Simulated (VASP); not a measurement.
# Cr3Ni (Fm-3m) in VASP: single point with r2SCAN

Aim: the single point of Cr3Ni with r2SCAN.

Everything below comes from runs of VASP 6.6.1. Logs are shortened: lines on timing, memory, paths and dates and some standing lists are left out, and cuts for length are marked.

## Step 1: The cell of the first run

It takes space group Fm-3m (No. 225, cubic). Conventional cell: a = 5.868 Å, b = 5.868 Å, c = 5.868 Å, α = 90.00°, β = 90.00°, γ = 90.00°. Cr (site symmetry -43m) has 4 Ni at 2.54 Å and 10 Cr at 2.54 to 2.93 Å within 3.4 Å. Cr (site symmetry m-3m) has 8 Cr at 2.54 Å and 6 Ni at 2.93 Å within 3.4 Å. Ni (site symmetry m-3m) has 14 Cr at 2.54 to 2.93 Å within 3.4 Å.

## Step 2: Single point, r2SCAN, collinear spin, ferromagnetic start

Contents of POSCAR:

```
Cr3Ni
1.0
    0.0000000000      2.9338378649      2.9338378649
    2.9338378649      0.0000000000      2.9338378649
    2.9338378649      2.9338378649      0.0000000000
Cr Ni
3 1
Direct
    0.7500000000      0.7500000000      0.7500000000
    0.2500000000      0.2500000000      0.2500000000
    0.5000000000      0.5000000000      0.5000000000
    0.0000000000      0.0000000000      0.0000000000
```

Contents of INCAR.step1:

```
PREC = Accurate ; ENCUT = 520
ISMEAR = 0 ; SIGMA = 0.05
LREAL = False ; LASPH = True
NELM = 150 ; ISPIN = 2
MAGMOM = 3 3 3 1.5 ; LMAXMIX = 4
NBANDS = 35 ; GGA = PE
ALGO = Normal ; EDIFF = 1E-4
LWAVE = True ; LCHARG = False
```

Contents of INCAR.step2:

```
PREC = Accurate ; ENCUT = 520
EDIFF = 1E-6 ; ISMEAR = 0
SIGMA = 0.05 ; LREAL = False
LASPH = True ; NELM = 150
ALGO = Normal ; ISIF = 2
LWAVE = False ; LCHARG = True
ISPIN = 2 ; MAGMOM = 3 3 3 1.5
LORBIT = 11 ; LMAXMIX = 4
METAGGA = R2SCAN ; LMIXTAU = True
LELF = True ; LVHAR = True
NBANDS = 35 ; ISTART = 1
```

Contents of KPOINTS:

```
regular mesh
0
Gamma
  7 7 7
```

Potentials or basis: VASP PAW PBE potentials, release 64 (Cr_pv, Ni).

Launch:

```bash
$ cat potpaw_PBE.64/Cr_pv/POTCAR potpaw_PBE.64/Ni/POTCAR > POTCAR
$ cp INCAR.step1 INCAR
$ mpirun -np 1 vasp_std > vasp.out
$ cp INCAR.step2 INCAR
$ mpirun -np 1 vasp_std > vasp.out
```

OUTCAR:

```text
PREC = Accurate
   ENCUT = 520
   EDIFF = 1E-6
   ISMEAR = 0
   LREAL = False
   LASPH = True
   NELM = 150
   ISIF = 2
   ISPIN = 2
   LORBIT = 11
   METAGGA = R2SCAN
   ISTART = 1

 ion  position               nearest neighbor table
   1  0.750  0.750  0.750-   3 2.54   3 2.54   3 2.54   4 2.54   4 2.54   4 2.54   3 2.54   4 2.54
                             2 2.93   2 2.93   2 2.93   2 2.93   2 2.93   2 2.93
   2  0.250  0.250  0.250-   4 2.54   4 2.54   3 2.54   4 2.54   3 2.54   3 2.54   4 2.54   3 2.54
                             1 2.93   1 2.93   1 2.93   1 2.93   1 2.93   1 2.93
   3  0.500  0.500  0.500-   2 2.54   2 2.54   1 2.54   2 2.54   1 2.54   1 2.54   2 2.54   1 2.54
                             4 2.93   4 2.93   4 2.93   4 2.93   4 2.93   4 2.93
   4  0.000  0.000  0.000-   1 2.54   1 2.54   1 2.54   2 2.54   2 2.54   2 2.54   1 2.54   2 2.54
                             3 2.93   3 2.93   3 2.93   3 2.93   3 2.93   3 2.93

  LATTYP: Found a face centered cubic cell.
 ALAT       =     5.8676757298

  Lattice vectors:

 A1 = (   0.0000000000,   2.9338378649,   2.9338378649)
 A2 = (   2.9338378649,   0.0000000000,   2.9338378649)
 A3 = (   2.9338378649,   2.9338378649,   0.0000000000)

Analysis of symmetry for initial positions (statically):
=====================================================================
 Subroutine PRICEL returns:
 Original cell was already a primitive cell.

 Routine SETGRP: Setting up the symmetry group for a
 face centered cubic supercell.

 Subroutine GETGRP returns: Found 48 space group operations
 (whereof 48 operations were pure point group operations)
 out of a pool of 48 trial point group operations.

The static configuration has the point symmetry O_h .

Analysis of symmetry for dynamics (positions and initial velocities):
=====================================================================
 Subroutine PRICEL returns:
 Original cell was already a primitive cell.

 Routine SETGRP: Setting up the symmetry group for a
 face centered cubic supercell.

 Subroutine GETGRP returns: Found 48 space group operations
 (whereof 48 operations were pure point group operations)
 out of a pool of 48 trial point group operations.

The dynamic configuration has the point symmetry O_h .

Analysis of structural, dynamic, and magnetic symmetry:
=====================================================================
 Subroutine PRICEL returns:
 Original cell was already a primitive cell.

 Routine SETGRP: Setting up the symmetry group for a
[... 130 lines left out ...]
   METAGGA = R2SCAN    functional components
   LHFCALC =     F    Hartree Fock is set to
   AEXX    =    0.0000 exact exchange contribution
   IVDW    =     0    specifies the selected vdW correction
   LEPSILON=     F    determine dielectric tensor
   LRPA    =     F    only Hartree local field effects (RPA)
 spin polarized calculation
 Gauss-broadening in eV      SIGMA  =   0.05
  energy-cutoff  :      520.00
  volume of cell :       50.51
 maximum number of plane-waves:      1374
   NGX = 15   NGY = 15   NGZ = 15

 number of electron      45.9999988 magnetization       4.0699588

 Free energy of the ion-electron system (eV)
  ---------------------------------------------------
  ext. energy  EPLUGINS =         0.00000000
  ---------------------------------------------------
  free energy    TOTEN  =       -56.74072851 eV

  energy without entropy =      -56.73493682  energy(sigma->0) =      -56.73783267

 E-fermi :   9.1986     XC(G=0): -14.0457

 val. band max:        9.1921360098   @ k =  -0.4286   0.4286   0.1429
 cond. band min:       9.2147209962   @ k =  -0.4286   0.2857   0.1429
 fundamental gap:      0.0225849864
 Fermi energy:         9.1985602896

 spin component 1

 k-point     1 :       0.0000    0.0000    0.0000
  band No.  band energies     occupation
      1     -36.5108      1.00000
      2     -36.5108      1.00000
      3     -36.5107      1.00000
      4     -36.4184      1.00000
      5     -36.4184      1.00000
      6     -36.4183      1.00000
[... 749 lines left out ...]
     34      12.1843      0.00000
     35      12.4944      0.00000
 Fermi energy:         9.1985602896

 spin component 2

 k-point     1 :       0.0000    0.0000    0.0000
  band No.  band energies     occupation
      1     -36.5552      1.00000
      2     -36.5551      1.00000
      3     -36.5551      1.00000
      4     -32.7353      1.00000
      5     -32.7352      1.00000
      6     -32.7352      1.00000
[... 749 lines left out ...]
     34      13.9237      0.00000
     35      16.3218      0.00000

------------------------ aborting loop because EDIFF is reached ----------------------------------------

  FORCE on cell =-STRESS in cart. coord.  units (eV):
  Direction    XX          YY          ZZ          XY          YZ          ZX
  --------------------------------------------------------------------------------------
  -------------------------------------------------------------------------------------
  Total        0.2011280      0.2011280      0.2011280     -0.0000000      0.0000000      0.0000000
  in kB        6.3803552      6.3803552      6.3803552     -0.0000000      0.0000000      0.0000000
  external PRESSURE =       6.3803552 kB  Pullay stress =       0.0000000 kB

 VOLUME and BASIS-vectors are now :
 -----------------------------------------------------------------------------
  energy-cutoff  :      520.00
  volume of cell :       50.51
      direct lattice vectors                 reciprocal lattice vectors
     0.000000000  2.933837865  2.933837865    -0.170425232  0.170425232  0.170425232
     2.933837865  0.000000000  2.933837865     0.170425232 -0.170425232  0.170425232
     2.933837865  2.933837865  0.000000000     0.170425232  0.170425232 -0.170425232

 POSITION                                       TOTAL-FORCE (eV/Angst)
 -----------------------------------------------------------------------------------
      4.40076      4.40076      4.40076         0.000000      0.000000      0.000000
      1.46692      1.46692      1.46692        -0.000000     -0.000000      0.000000
      2.93384      2.93384      2.93384        -0.000000      0.000000     -0.000000
      0.00000      0.00000      0.00000        -0.000000      0.000000     -0.000000
 -----------------------------------------------------------------------------------
    total drift:                                0.000000     -0.000000      0.000000

  FREE ENERGIE OF THE ION-ELECTRON SYSTEM (eV)
  ---------------------------------------------------
  free  energy   TOTEN  =       -56.7407285056 eV

  energy  without entropy=      -56.7349368246  energy(sigma->0) =      -56.73783267

 total charge

# of ion       s       p       d       tot
------------------------------------------
    1        0.580   6.314   4.097  10.990
    2        0.580   6.314   4.097  10.990
    3        0.660   6.329   4.109  11.098
    4        0.542   0.561   8.264   9.366
--------------------------------------------------
tot          2.361  19.518  20.566  42.445

 magnetization (x)

# of ion       s       p       d       tot
------------------------------------------
    1        0.059   0.024   2.828   2.910
    2        0.059   0.024   2.828   2.910
    3       -0.087  -0.038  -2.495  -2.619
    4       -0.012  -0.021   0.851   0.819
--------------------------------------------------
tot          0.018  -0.012   4.012   4.018
```

Wall time 2.5 min (1 thread of Intel Xeon Platinum 8481C at 2.70GHz (Sapphire Rapids), shared host); peak memory 0.25 GiB.

What came out:

* Free energy: -56.7407 eV
* Pressure: 0.6 GPa
* Net moment: 4.07 μB per cell
* Site moments: Cr +2.91, -2.62 (each value once); Ni +0.82 μB
* Valence electrons inside the program's atomic spheres: Cr 10.99, 11.10 (each value once); Ni 9.37

Caveat: the PAW data sets were made with another functional, which shifts forces and pressure a little.
